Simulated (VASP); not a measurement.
# MnCuO2 (C2/m) in VASP: settings compared, part 2 of 2

VASP 6.6.1. Earlier steps stand in the parts before.

**3. Electric field gradients, LDA+U, collinear spin, ferromagnetic start**

Input file INCAR:

```
SYSTEM = MnCuO2
  ALGO = Normal
  EDIFF = 1E-8
  ENCUT = 520
  GGA_COMPAT = .FALSE.
  ISIF = 2
  ISMEAR = -1
  ISPIN = 2
  LASPH = .TRUE.
  LCHARG = .FALSE.
  LDAU = .TRUE.
  LDAUJ = 0 0 0
  LDAUL = 2 2 -1
  LDAUPRINT = 1
  LDAUTYPE = 2
  LDAUU = 3.9 4 0
  LEFG = .TRUE.
  LMAXMIX = 4
  LORBIT = 11
  LREAL = .FALSE.
  LWAVE = .FALSE.
  MAGMOM = 5 1 0 0
  NBANDS = 30
  NELM = 200
  PREC = Accurate
  SIGMA = 0.02
```

Input file KPOINTS:

```
k-points
0
G
  9 9 4
  0 0 0
```

Input file POSCAR:

```
MnCuO2
1.0
    2.7876207775     -1.4463831600      0.0000000000
    2.7876207775      1.4463831600      0.0000000000
   -1.4182248592      0.0000000000      5.7007968161
Mn Cu O
1 1 2
Direct
    0.0000000000      0.0000000000      0.0000000000
    0.5000000000      0.5000000000      0.5000000000
    0.5950392200      0.5950392200      0.8200278100
    0.4049607800      0.4049607800      0.1799721900
```

Potentials or basis: VASP PAW LDA potentials, release 64 (Mn_pv, Cu, O).

Command:

```sh
cat potpaw_LDA.64/Mn_pv/POTCAR potpaw_LDA.64/Cu/POTCAR potpaw_LDA.64/O/POTCAR > POTCAR
mpirun -np 1 vasp_std > vasp.out
```

OUTCAR:

```text
SYSTEM = MnCuO2
   EDIFF = 1E-8
   ENCUT = 520
   ISIF = 2
   ISMEAR = -1
   ISPIN = 2
   LASPH = .TRUE.
   LORBIT = 11
   LREAL = .FALSE.
   NELM = 200
   PREC = Accurate

 ion  position               nearest neighbor table
   1  0.000  0.000  0.000-   3 1.94   3 1.94   4 1.94   4 1.94   3 2.25   4 2.25
   2  0.500  0.500  0.500-   3 1.83   4 1.83
   3  0.595  0.595  0.820-   2 1.83   1 1.94   1 1.94   1 2.25
   4  0.405  0.405  0.180-   2 1.83   1 1.94   1 1.94   1 2.25

  LATTYP: Found a base centered monoclinic cell.
 ALAT       =     5.5752415550
 B/A-ratio  =     0.5188593699
 C/A-ratio  =     1.0536869420
[... 1915 lines left out ...]
 ion       V_xx      V_yy      V_zz     asymmetry (V_yy - V_xx)/ V_zz
----------------------------------------------------------------------
   1     -15.979    -8.095    24.074       0.327
   2      52.368    40.182   -92.550       0.132
   3      30.890     1.822   -32.712       0.889
   4      30.890     1.822   -32.712       0.889
----------------------------------------------------------------------

           NMR quadrupolar parameters

 Cq : quadrupolar parameter    Cq=e*Q*V_zz/h
 eta: asymmetry parameters     (V_yy - V_xx)/ V_zz
 Q  : nuclear electric quadrupole moment in mb (millibarn)
----------------------------------------------------------------------
 ion       Cq(MHz)       eta       Q (mb)
----------------------------------------------------------------------
   1       0.058       0.327       1.000
   2      -0.224       0.132       1.000
   3      -0.079       0.889       1.000
   4      -0.079       0.889       1.000
----------------------------------------------------------------------

 total charge

# of ion       s       p       d       tot
------------------------------------------
    1        0.301   6.339   4.872  11.512
    2        0.422   0.319   9.349  10.090
    3        1.545   3.464   0.000   5.009
    4        1.545   3.464   0.000   5.009
--------------------------------------------------
tot          3.813  13.585  14.221  31.619

 magnetization (x)

# of ion       s       p       d       tot
------------------------------------------
    1        0.033   0.026   3.777   3.836
    2        0.012   0.008  -0.015   0.005
    3        0.006   0.003   0.000   0.009
    4        0.006   0.003   0.000   0.009
--------------------------------------------------
tot          0.058   0.039   3.762   3.859
```

OSZICAR:

```text
N       E                     dE             d eps       ncg     rms          rms(c)
DAV:   1     0.361885028349E+03    0.36189E+03   -0.18708E+04 12418   0.168E+03
DAV:   2     0.482794463819E+01   -0.35706E+03   -0.32863E+03 11676   0.410E+02
DAV:   3    -0.307263270450E+02   -0.35554E+02   -0.34334E+02 13212   0.136E+02
DAV:   4    -0.316298334247E+02   -0.90351E+00   -0.90145E+00 12732   0.226E+01
DAV:   5    -0.316531321955E+02   -0.23299E-01   -0.23297E-01 13940   0.384E+00    0.253E+01
DAV:   6    -0.275525094270E+02    0.41006E+01   -0.19650E+01 16478   0.717E+01    0.198E+01
DAV:   7    -0.274416669614E+02    0.11084E+00   -0.37382E+00 14022   0.397E+01    0.116E+01
DAV:   8    -0.274574744183E+02   -0.15807E-01   -0.60327E-01 13246   0.525E+00    0.693E+00
DAV:   9    -0.274178694389E+02    0.39605E-01   -0.75381E-02 17990   0.752E+00    0.140E+00
DAV:  10    -0.274189517513E+02   -0.10823E-02   -0.34795E-02 14150   0.386E+00    0.336E-01
DAV:  11    -0.274193101255E+02   -0.35837E-03   -0.24247E-03 14664   0.410E-01    0.124E-01
DAV:  12    -0.274193250617E+02   -0.14936E-04   -0.28827E-04 16228   0.287E-01    0.805E-02
DAV:  13    -0.274193230194E+02    0.20423E-05   -0.87991E-05 16406   0.204E-01    0.255E-02
DAV:  14    -0.274193241807E+02   -0.11613E-05   -0.16492E-05 16218   0.106E-01    0.718E-03
DAV:  15    -0.274193243220E+02   -0.14127E-06   -0.20966E-06 16602   0.231E-02    0.404E-03
DAV:  16    -0.274193242777E+02    0.44261E-07   -0.46598E-07 14202   0.102E-02    0.180E-03
DAV:  17    -0.274193242794E+02   -0.17217E-08   -0.56828E-08 16104   0.323E-03
   1 F= -.27419324E+02 E0= -.27419324E+02  d E =-.726526E-07  mag=     4.0000
```

Wall time 4.2 min (1 thread of Intel Xeon 8259CL, shared host); peak memory 0.31 GiB.

What came out:

```
Free energy                                           : -27.4193 eV
Pressure                                              : -5.9 GPa
Largest force                                         : 0.229 eV/Å
Band gap on the k mesh                                : 0.42 eV (least direct gap 1.21 eV)
Net moment                                            : 4.00 μB per cell
Site moments                                          : Mn +3.84; Cu +0.01; O +0.01 μB
Largest electric field gradient by atom               : Mn +24.1; Cu -92.5; O -32.7 V/Å²
Valence electrons inside the program's atomic spheres : Mn 11.51; Cu 10.09; O 5.01
```

Forces in eV/Å, atoms in the order of the input:
```
Mn   0.000  0.000  0.000
Cu   0.000  0.000  0.000
O   -0.031  0.000 -0.227
O    0.031  0.000  0.227
```

Levels at points of the mesh, in eV from the valence-band top:
Spin up:
| k point | band 17 | band 18 | band 19 | band 20 | band 21 | band 22 | band 23 | band 24 |
| --- | --- | --- | --- | --- | --- | --- | --- | --- |
| (0.00, 0.00, 0.00) | -2.68 | -2.60 | -2.60 | 0.00 | 1.74 | 2.02 | 6.11 | 7.80 |
| (0.00, 0.00, 0.50) | -2.69 | -1.43 | -1.35 | -0.50 | 1.46 | 3.46 | 4.72 | 7.84 |
Spin down:
| k point | band 13 | band 14 | band 15 | band 16 | band 17 | band 18 | band 19 | band 20 |
| --- | --- | --- | --- | --- | --- | --- | --- | --- |
| (0.00, 0.00, 0.00) | -2.64 | -2.45 | -2.38 | -2.30 | 1.44 | 2.42 | 2.44 | 2.92 |
| (0.00, 0.00, 0.50) | -2.99 | -2.69 | -1.45 | -1.28 | 2.08 | 2.41 | 2.63 | 3.51 |

Electric field gradients, principal values (V/Å²):
```csv
atom,least,middle,greatest (by size)
1 Mn,-8.095,-15.979,24.074
2 Cu,40.182,52.368,-92.550
3 O,1.822,30.890,-32.712
4 O,1.822,30.890,-32.712
```

Eigenvalues of the final occupation matrices:
```tsv
site	spin	trace	eigenvalues
site 1 d	1	4.34	0.50 0.95 0.95 0.96 0.98
site 1 d	2	0.56	0.04 0.05 0.07 0.13 0.27
site 2 d	1	4.68	0.87 0.95 0.95 0.95 0.96
site 2 d	2	4.69	0.86 0.95 0.95 0.97 0.97
```

Caveat: the stress differs along the axes, from -10 to -4 GPa; without QUAD_EFG the Cq values of the log hold for a quadrupole moment of 1 mb, not for the nuclei. A k mesh can miss the band edges.
